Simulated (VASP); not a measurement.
# LiRh (P-6m2) in VASP: notebook, part 2 of 2

VASP 6.6.1. The steps go on from the part before.

## 4. Relaxation of cell and atoms, PBEsol, target pressure 3 GPa, at which the enthalpy is minimised

This run uses another cell than the first one, of 12.55 Å³/atom, 0.945 times its volume.

Contents of INCAR:

```
SYSTEM = LiRh
PREC = Accurate
ENCUT = 600
EDIFF = 1E-6
ISMEAR = 0
SIGMA = 0.1
LREAL = .FALSE.
LASPH = .TRUE.
NELM = 100
ALGO = Normal
ISIF = 3
LWAVE = .FALSE.
LCHARG = .FALSE.
GGA = PS
IBRION = 2
NSW = 70
EDIFFG = -0.008
PSTRESS = 30.0
```

Contents of KPOINTS:

```
regular mesh
0
G
  18 18 10
  0 0 0
```

Contents of POSCAR:

```
LiRh
1.0
    2.6010110528      0.0000000000      0.0000000000
   -1.3005055264      2.2525416473      0.0000000000
    0.0000000000      0.0000000000      4.2853889499
Li Rh
1 1
Direct
    0.0000000000      0.0000000000      0.5000000000
    0.6666666667      0.3333333333      0.0000000000
```

Potentials or basis: VASP PAW PBE potentials, release 64 (Li_sv, Rh_pv).

Command:

```
$ cat potpaw_PBE.64/Li_sv/POTCAR potpaw_PBE.64/Rh_pv/POTCAR > POTCAR
$ mpirun -np 1 vasp_std > vasp.out
```

OUTCAR:

```text
SYSTEM = LiRh
   PREC = Accurate
   ENCUT = 600
   EDIFF = 1E-6
   ISMEAR = 0
   LREAL = .FALSE.
   LASPH = .TRUE.
   NELM = 100
   ISIF = 3
   GGA = PS
   IBRION = 2
   NSW = 70
   EDIFFG = -0.008
   PSTRESS = 30.0

 ion  position               nearest neighbor table
   1  0.000  0.000  0.500-   2 2.62   2 2.62   2 2.62   2 2.62   2 2.62   2 2.62
   2  0.667  0.333  0.000-   1 2.62   1 2.62   1 2.62   1 2.62   1 2.62   1 2.62

  LATTYP: Found a hexagonal cell.
 ALAT       =     2.6010110528
 C/A-ratio  =     1.6475858283

  Lattice vectors:

 A1 = (   2.6010110528,   0.0000000000,   0.0000000000)
 A2 = (  -1.3005055264,   2.2525416473,   0.0000000000)
 A3 = (   0.0000000000,   0.0000000000,   4.2853889499)

Analysis of symmetry for initial positions (statically):
=====================================================================
 Subroutine PRICEL returns:
 Original cell was already a primitive cell.

 Routine SETGRP: Setting up the symmetry group for a
 hexagonal supercell.

 Subroutine GETGRP returns: Found 12 space group operations
 (whereof 12 operations were pure point group operations)
 out of a pool of 24 trial point group operations.

The static configuration has the point symmetry D_3h.

Analysis of symmetry for dynamics (positions and initial velocities):
=====================================================================
 Subroutine PRICEL returns:
 Original cell was already a primitive cell.

 Routine SETGRP: Setting up the symmetry group for a
 hexagonal supercell.

 Subroutine GETGRP returns: Found 12 space group operations
 (whereof 12 operations were pure point group operations)
 out of a pool of 24 trial point group operations.

The dynamic configuration has the point symmetry D_3h.

 Subroutine INISYM returns: Found 12 space group operations
 (whereof 12 operations are pure point group operations),
 and found     1 'primitive' translations

[... 127 lines left out ...]
 Gauss-broadening in eV      SIGMA  =   0.10
  energy-cutoff  :      600.00
  volume of cell :       25.11
 maximum number of plane-waves:       852
 NGX is ok and might be reduce to    24
   NGX = 11   NGY = 11   NGZ = 17

--------------------------------------- Ionic step        1  -------------------------------------------

 number of electron      17.9999999 magnetization

 Free energy of the ion-electron system (eV)
  ---------------------------------------------------
  ext. energy  EPLUGINS =         0.00000000
  ---------------------------------------------------
  free energy    TOTEN  =       -10.37193176 eV

  energy without entropy =      -10.36614211  energy(sigma->0) =      -10.36903693

------------------------ aborting loop because EDIFF is reached ----------------------------------------

  FORCE on cell =-STRESS in cart. coord.  units (eV):
  Direction    XX          YY          ZZ          XY          YZ          ZX
  --------------------------------------------------------------------------------------
  -------------------------------------------------------------------------------------
  Total        0.7046542      0.7046542      0.3681740      0.0000000     -0.0000000      0.0000000
  in kB       44.9656967     44.9656967     23.4940806      0.0000000     -0.0000000      0.0000000
  external PRESSURE =       7.8084913 kB  Pullay stress =      30.0000000 kB
[... 177 lines left out ...]
--------------------------------------- Ionic step        6  -------------------------------------------

 number of electron      18.0000000 magnetization

 Free energy of the ion-electron system (eV)
  ---------------------------------------------------
  ext. energy  EPLUGINS =         0.00000000
  ---------------------------------------------------
  free energy    TOTEN  =       -10.37410238 eV

  energy without entropy =      -10.36821329  energy(sigma->0) =      -10.37115784

 E-fermi :   7.0211     XC(G=0): -11.6468

 val. band max:        7.0195713867   @ k =   0.1111   0.1111   0.1000
 cond. band min:       7.0250663582   @ k =   0.1111   0.1111   0.0000
 fundamental gap:      0.0054949714
 Fermi energy:         7.0210696472

 k-point     1 :       0.0000    0.0000    0.0000
  band No.  band energies     occupation
      1     -38.7110      2.00000
      2     -38.6523      2.00000
      3     -38.6523      2.00000
      4     -37.4646      2.00000
      5       0.8439      2.00000
      6       3.2238      2.00000
      7       4.7960      2.00000
      8       4.7960      2.00000
      9       7.3463      0.00000
     10       7.3463      0.00000
     11       7.7330      0.00000
     12      15.0074      0.00000
     13      24.7471      0.00000
[... 354 lines left out ...]
  band No.  band energies     occupation
      1     -39.3647      2.00000
      2     -38.8844      2.00000
      3     -38.5997      2.00000
      4     -37.3867      2.00000
      5       2.3049      2.00000
      6       3.4123      2.00000
      7       4.9283      2.00000
      8       6.2049      2.00000
      9       6.8084      1.99737
     10       9.7020      0.00000
     11      12.7744      0.00000
     12      15.5267      0.00000
     13      16.7610      0.00000

 [... further k-points ...]
[... 5 lines left out ...]
  --------------------------------------------------------------------------------------
  -------------------------------------------------------------------------------------
  Total        0.4616257      0.4616257      0.4653987      0.0000000      0.0000000      0.0000000
  in kB       29.3846736     29.3846736     29.6248433      0.0000000      0.0000000      0.0000000
  external PRESSURE =      -0.5352698 kB  Pullay stress =      30.0000000 kB
[... 21 lines left out ...]
  energy  without entropy=      -10.3682132889  energy(sigma->0) =      -10.37115784

  enthalpy is  TOTEN    =        -9.9028101005 eV   P V=        0.4712922825

 reached required accuracy - stopping structural energy minimisation
```

CONTCAR:

```text
LiRh
   1.00000000000000
     2.6098977569643727    0.0000000000000000    0.0000000000000000
    -1.3049488784821863    2.2602377588649576   -0.0000000000000000
     0.0000000000000000   -0.0000000000000000    4.2667975385549610
  Li              Rh
     1     1
Direct
     0.0000000000000000    0.0000000000000000    0.5000000000000000
     0.6666666667000030    0.3333333332999970    0.0000000000000000

  0.00000000E+00  0.00000000E+00  0.00000000E+00
  0.00000000E+00  0.00000000E+00  0.00000000E+00
```

Wall time 2.1 min (1 thread of Intel Xeon 6975P-C (Granite Rapids), shared host); peak memory 0.23 GiB.

Results:

| Quantity | Value |
| --- | --- |
| Free energy | -10.3741 eV |
| Relaxed volume | 12.58 Å³/atom |
| Relaxed cell | a = 2.610 Å, b = 2.610 Å, c = 4.267 Å, α = 90.00°, β = 90.00°, γ = 120.00° |
| Space group after relaxing (to 0.05 Å) | P-6m2 (No. 187) |
| Energy change on relaxing (the enthalpy is what falls) | -1.1 meV/atom |
| Ionic steps | 6 |
| Pressure after relaxing | 2.9 GPa |
| Band gap on the k mesh | none (metal or under the smearing width) |

The path:
| step | energy change (eV) | largest force (eV/Å) | pressure (GPa) | volume (Å³) |
| --- | --- | --- | --- | --- |
| 1 | 0.0000 | 0.0000 | 3.78 | 25.11 |
| 2 | -0.0047 | 0.0000 | 2.06 | 25.33 |
| 3 | -0.0034 | 0.0000 | 2.70 | 25.24 |
| 4 | -0.0024 | 0.0000 | 2.92 | 25.18 |
| 5 | -0.0016 | 0.0000 | 3.17 | 25.14 |
| 6 | -0.0022 | 0.0000 | 2.95 | 25.17 |

Final structure:
```
CELL_PARAMETERS angstrom
2.60990 0.00000 0.00000
-1.30495 2.26024 0.00000
0.00000 0.00000 4.26680
ATOMIC_POSITIONS crystal
Li 0.00000 0.00000 0.50000
Rh 0.66667 0.33333 0.00000
```

Caveat: the cutoff is under 1.25 times the usual one of these potentials, so pressure, stress and relaxed cells hold a basis-set (Pulay) error; the cell is relaxed towards a set pressure, so the enthalpy falls and the energy may rise; the PAW data sets were made with another functional, which shifts forces and pressure a little.

## 5. Single point, PBEsol

This run uses another cell than the first one, of 12.91 Å³/atom, 0.972 times its volume.

Contents of INCAR:

```
  ALGO = Normal
  EDIFF = 1E-6
  ENCUT = 520
  GGA = PS
  ISIF = 2
  ISMEAR = 0
  LASPH = True
  LCHARG = False
  LREAL = False
  LWAVE = False
  NBANDS = 16
  NELM = 100
  PREC = Accurate
  SIGMA = 0.1
```

Contents of KPOINTS:

```
k-points
0
Gamma
  18 18 10
```

Contents of POSCAR:

```
LiRh
1.0
    2.6256574496      0.0000000000      0.0000000000
   -1.3128287248      2.2738860530      0.0000000000
    0.0000000000      0.0000000000      4.3259960040
Li Rh
1 1
Direct
    0.0000000000      0.0000000000      0.5000000000
    0.6666666667      0.3333333333      0.0000000000
```

Command:

```
$ cat potpaw_PBE.64/Li_sv/POTCAR potpaw_PBE.64/Rh_pv/POTCAR > POTCAR
$ mpirun -np 1 vasp_std > vasp.out
```

Run time: 52 s. Hardware: 1 thread of Intel Xeon Platinum 8259CL at 2.50GHz (Skylake/Cascade Lake), shared host; peak memory 0.21 GiB.

It converged, with:

| Item | Value |
| --- | --- |
| Free energy | -10.3800 eV |
| Band gap on the k mesh | none (metal or under the smearing width) |

Levels at points of the mesh, in eV from the Fermi level:
| k point | band 5 | band 6 | band 7 | band 8 | band 9 | band 10 | band 11 | band 12 | band 13 | band 14 |
| --- | --- | --- | --- | --- | --- | --- | --- | --- | --- | --- |
| (0.00, 0.00, 0.00) | -6.09 | -3.72 | -2.17 | -2.17 | 0.31 | 0.31 | 0.65 | 7.66 | 17.68 | 18.70 |
| (0.50, 0.00, 0.00) | -5.04 | -3.70 | -2.02 | -0.43 | 1.57 | 1.63 | 5.01 | 8.10 | 10.36 | 12.65 |
| (0.00, 0.00, 0.50) | -5.85 | -2.54 | -2.16 | -2.16 | -2.05 | 0.28 | 0.28 | 12.08 | 14.92 | 17.73 |
| (0.50, 0.00, 0.50) | -5.01 | -3.86 | -0.73 | -0.51 | 1.63 | 1.81 | 2.42 | 8.57 | 8.72 | 14.83 |

Caveat: the cutoff is under 1.25 times the usual one of these potentials, so pressure, stress and relaxed cells hold a basis-set (Pulay) error; the PAW data sets were made with another functional, which shifts forces and pressure a little.

## 6. Relaxation of cell and atoms, PBEsol

This run uses another cell than the first one, of 13.18 Å³/atom, 0.992 times its volume.

Contents of INCAR:

```
ALGO = Normal
EDIFF = 1E-7
EDIFFG = -0.005
ENCUT = 600
GGA = PS
IBRION = 2
ISIF = 3
ISMEAR = 0
LASPH = True
LCHARG = False
LREAL = False
LWAVE = False
NELM = 100
NSW = 100
PREC = Accurate
SIGMA = 0.1
```

KPOINTS is that of step 5.

Contents of POSCAR:

```
LiRh
1.0
    2.6523004602      0.0000000000      0.0000000000
   -1.3261502301      2.2969595770      0.0000000000
    0.0000000000      0.0000000000      4.3266044100
Li Rh
1 1
Direct
    0.0000000000      0.0000000000      0.5000000000
    0.6666666700      0.3333333300      0.0000000000
```

Potentials or basis: VASP PAW PBE potentials, release 64 (Li_sv, Rh_pv).

Command:

```
$ cat potpaw_PBE.64/Li_sv/POTCAR potpaw_PBE.64/Rh_pv/POTCAR > POTCAR
$ mpirun -np 1 vasp_std > vasp.out
```

Run time: 4.1 min. Hardware: 1 thread of Intel Xeon Platinum 8259CL at 2.50GHz (Skylake/Cascade Lake), shared host; peak memory 0.24 GiB.

The run converged. Its results:

| Item | Value |
| --- | --- |
| Free energy | -10.3821 eV |
| Relaxed volume | 12.90 Å³/atom |
| Relaxed cell | a = 2.624 Å, b = 2.624 Å, c = 4.325 Å, α = 90.00°, β = 90.00°, γ = 120.00° |
| Space group after relaxing (to 0.05 Å) | P-6m2 (No. 187) |
| Energy gained by relaxing | 3.8 meV/atom |
| Ionic steps | 7 |
| Pressure after relaxing | 0.0 GPa |
| Band gap on the k mesh | none (metal or under the smearing width) |

The path:
```tsv
step	energy change (eV)	largest force (eV/Å)	pressure (GPa)	volume (Å³)
1	0.0000	0.0000	-3.09	26.36
2	-0.0042	0.0000	2.38	25.40
3	-0.0076	0.0000	0.05	25.78
4	-0.0076	0.0000	0.14	25.76
5	-0.0076	0.0000	-0.04	25.80
6	-0.0076	0.0000	-0.04	25.80
7	-0.0077	0.0000	0.01	25.80
```

Final structure:
```xyz
2
Lattice="2.6245 0.0000 0.0000 -1.3122 2.2729 0.0000 0.0000 0.0000 4.3252" Properties=species:S:1:pos:R:3 pbc="T T T"
Li   -1.3122    2.2729    2.1626
Rh    1.3122    0.7576    4.3252
```

Levels at points of the mesh, in eV from the Fermi level:
```tsv
k point	band 7	band 8	band 9	band 10	band 11	band 12
(0.00, 0.00, 0.00)	-2.17	-2.17	0.31	0.31	0.65	7.66
(0.50, 0.00, 0.00)	-2.02	-0.43	1.57	1.63	5.02	8.10
(0.00, 0.00, 0.50)	-2.16	-2.16	-2.06	0.28	0.28	12.08
(0.50, 0.00, 0.50)	-0.73	-0.51	1.63	1.81	2.42	8.58
```

Caveat: the cutoff is under 1.25 times the usual one of these potentials, so pressure, stress and relaxed cells hold a basis-set (Pulay) error; the PAW data sets were made with another functional, which shifts forces and pressure a little.

## 7. The runs side by side

| task | cell | cutoff (eV) | target pressure | gap on the mesh (eV) | pressure (GPa) |
| --- | --- | --- | --- | --- | --- |
| relaxation of cell and atoms | relaxed to -3 GPa | 600 | -3 GPa | none | -3.0 |
| single point | P-6m2, 12.59 Å³/atom | 520 | - | none | - |
| relaxation of cell and atoms | relaxed to 3 GPa | 600 | 3 GPa | none | 2.9 |
| single point | P-6m2, 12.91 Å³/atom | 520 | - | none | - |
| relaxation of cell and atoms | relaxed | 600 | - | none | 0.0 |

Alike in all rows: level PBEsol; potentials or basis VASP PAW PBE potentials, release 64 (Li_sv, Rh_pv); no spin polarisation; k mesh 18 × 18 × 10; smearing gaussian 0.1 eV.

Caveats: the cutoff is under 1.25 times the usual one of these potentials, so pressure, stress and relaxed cells hold a basis-set (Pulay) error; the PAW data sets were made with another functional, which shifts forces and pressure a little; the cell is relaxed towards a set pressure, so the enthalpy falls and the energy may rise (some runs).

Total energies depend on the potentials used, so only differences within one code and one set of settings carry meaning.
